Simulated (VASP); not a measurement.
# NaCl: on-the-fly training of a machine-learned force field

NaCl, Pm-3m (no. 221), 54 atoms in the cell. PBEsol, machine-learned force field (on-the-fly training); PAW potentials Cl, Na (PBE set).

Atoms in the training cell: 54; Target temperature (K): 700; Ensemble of the training: NpT, Langevin, temperature ramp.

## Input

INCAR:
```
  PREC = Normal
  ENCUT = 340
  EDIFF = 1E-6
  ISMEAR = 0
  SIGMA = 0.05
  ALGO = Normal
  LREAL = Auto
  LASPH = True
  NELM = 80
  NELMIN = 4
  LWAVE = False
  LCHARG = False
  GGA = PS
  NCORE = 4
  IBRION = 0
  NSW = 4500
  POTIM = 2
  TEBEG = 210
  TEEND = 910
  ISYM = 0
  MDALGO = 3
  LANGEVIN_GAMMA = 10 10
  ISIF = 3
  RANDOM_SEED = 27042 0 0
  LANGEVIN_GAMMA_L = 5
  PMASS = 100
  ML_LMLFF = True
  ML_MODE = train
  NWRITE = 0
  ML_MCONF = 600
  ML_MB = 1200
```

KPOINTS:
```
k-points
0
Gamma
  1 1 1
```

POSCAR:
```
NaCl
1.0
   10.506570000000      0.000000000000      0.000000000000
    0.000000000000     10.506570000000      0.000000000000
    0.000000000000      0.000000000000     10.506570000000
Cl Na
27 27
Direct
    0.162087066934      0.159103633309      0.165248344895
    0.169067708551      0.173154301765      0.500626501699
    0.163510656772      0.162185011762      0.837609205087
    0.176002442560      0.501557704041      0.159623481356
    0.161194289671      0.509137248916      0.501158603277
    0.156774942708      0.499522035111      0.826690484263
    0.163072983353      0.830546472374      0.162593139155
    0.169826852015      0.832973067455      0.496633927582
    0.169005990532      0.838072398325      0.823950499294
    0.498533888074      0.161065900573      0.165677827003
    0.492636500323      0.166784823591      0.499783645427
    0.498262014620      0.160682259771      0.831070804251
    0.493767734465      0.492260792554      0.167950353379
    0.493664821509      0.506683224503      0.504092226041
    0.488591043362      0.501554049720      0.827041746450
    0.500188780278      0.833582503063      0.155311315972
    0.498666991090      0.831872589986      0.505493708404
    0.493253097017      0.837548078347      0.827057415871
    0.831441426278      0.161866966122      0.174939954494
    0.836578234917      0.180553591755      0.503665799851
    0.838158843816      0.171467564860      0.829869149256
    0.832933420979      0.507711682506      0.164402079312
    0.834411513132      0.499878798921      0.503479060204
    0.831249444408      0.499129905067      0.834717503940
    0.833921668819      0.828393722678      0.171782226068
    0.825918080511      0.826474107794      0.492676058154
    0.838855433922      0.831274002602      0.827788023774
   -0.006487491508      0.002404958826     -0.006023891694
   -0.007264472859      0.003506337820      0.326499279595
   -0.001841351559     -0.000038613213      0.664123484480
   -0.000308915059      0.340978683775     -0.002951833867
   -0.007191541058      0.322844206752      0.332163972889
   -0.002011638491      0.334847191240      0.664015499335
   -0.002733366625      0.662547439886     -0.002968198598
    0.000915008645      0.664494581649      0.333906927838
    0.010857133394      0.669402772684      0.657666070813
    0.343233022270      0.001986245007     -0.005376140566
    0.338513229066      0.000100826117      0.329819997170
    0.329715545999     -0.005673203283      0.666941460380
    0.339437038089      0.331477054236      0.002403205566
    0.344044608552      0.326397155463      0.334803969239
    0.331583360130      0.327284226314      0.660808348337
    0.333246044243      0.669144335880     -0.003035756602
    0.333643942058      0.670790992647      0.335026909302
    0.338294058959      0.669301564339      0.669453526783
    0.677098048578      0.003558755371      0.000739372406
    0.670720951610     -0.005248851008      0.331404798379
    0.671196522900      0.003602241455      0.675508915069
    0.666726475157      0.324982399796      0.011120167272
    0.672907863269      0.327287188267      0.341190266647
    0.666851709766      0.322974507709      0.664266146332
    0.663760463244      0.675751543079     -0.004523276552
    0.665218330999      0.665086165317      0.331169128828
    0.661446652589      0.667917809037      0.672815988390
```

Commands:
```
cat potpaw_PBE.64/Cl/POTCAR potpaw_PBE.64/Na/POTCAR > POTCAR
# POSCAR: the crystal's sites, moved at random by about 0.06 A along each axis
mpirun -np 4 vasp_gam > vasp.out
cp ML_ABN ../ML_AB.train
cp ML_FFN ../ML_FF.train
```

## Result

- MD steps with a DFT calculation: 292
- MD steps: 4500
- Force error on the training data while learning (meV/Å): 14.0
- Energy error on the training data while learning (meV/atom): 3.725
- Last threshold of the force error (eV/Å): 0.0281

Errors on the training data as learning went on:

| MD step | Energy (meV/atom) | Forces (meV/Å) | Stress (kbar) |
|---|---|---|---|
| 1 | 1.742 | 6.7 | 29.71 |
| 16 | 0.001 | 4.7 | 0.02 |
| 60 | 0.022 | 3.8 | 0.09 |
| 143 | 0.065 | 4.5 | 0.11 |
| 251 | 0.209 | 4.7 | 0.08 |
| 409 | 0.156 | 6.3 | 0.25 |
| 671 | 0.283 | 7.2 | 0.32 |
| 1018 | 3.296 | 11.1 | 1.45 |
| 1570 | 3.080 | 11.3 | 1.65 |
| 2352 | 2.683 | 11.6 | 1.77 |
| 2783 | 2.708 | 12.2 | 1.94 |
| 3342 | 2.690 | 12.7 | 2.07 |
| 4042 | 3.301 | 13.1 | 2.32 |
| 4500 | 3.725 | 14.0 | 2.47 |

DFT calculations in each fifth of the run: 108, 51, 41, 53, 39.

ML_LOGFILE:
```
ML_LOGFILE 0.2.5

* MEMORY INFORMATION ********************

Estimated memory consumption for ML force field generation (MB):

Persistent allocations for force field  :    653.1
|
|-- CMAT for basis  :     57.6
|-- SINV for basis  :     14.4
|-- FMAT for basis  :    545.3
|-- DESC for basis  :      6.2
|-- DESC product matrix  :      7.2

Persistent allocations for ab initio data     :      2.8
|
|-- Ab initio data  :      2.7
|-- Ab initio data (new)  :      0.1

Temporary allocations for sparsification  :    276.3
|
|-- SVD matrices  :    276.2

Other temporary allocations  :     46.8
|
|-- Descriptors  :      7.2
|-- Regression  :     33.8
|-- Prediction  :      5.8

Total memory consumption  :    993.3

********************

* MACHINE LEARNING SETTINGS ********************

General settings
------------------------------------------------------------
Machine learning operation mode in strings (supertag)  :         train (I) ML_MODE
Machine learning operation mode  :             0     ML_ISTART
Machine learning force field type  :        kernel     ML_TYPE
Controls the verbosity of the output at each MD step when machine learning is used  :             1     ML_OUTPUT_MODE
[... 437 lines left out ...]

Program part                                         system clock (sec)       cpu time (sec)
---------------------------------------------------|--------------------|-------------------
Setup (file I/O, parameters,...)                   |              0.429 |              0.398
Descriptor and design matrix                       |            178.143 |            175.539
Sparsification of configurations                   |             78.411 |             77.318
Regression                                         |            124.084 |            121.910
Prediction                                         |            653.305 |            642.586
---------------------------------------------------|--------------------|-------------------
TOTAL                                              |           1034.372 |           1017.751

********************
```

Limits: These errors are on the data that the field was fitted to, not on fresh structures; the cell changed its shape by 22 % in training, so part of the data may belong to another structure.

VASP 6.6.1 took 3407 s on 4 cores (Intel Xeon 6975P-C (Granite Rapids)), a shared host.
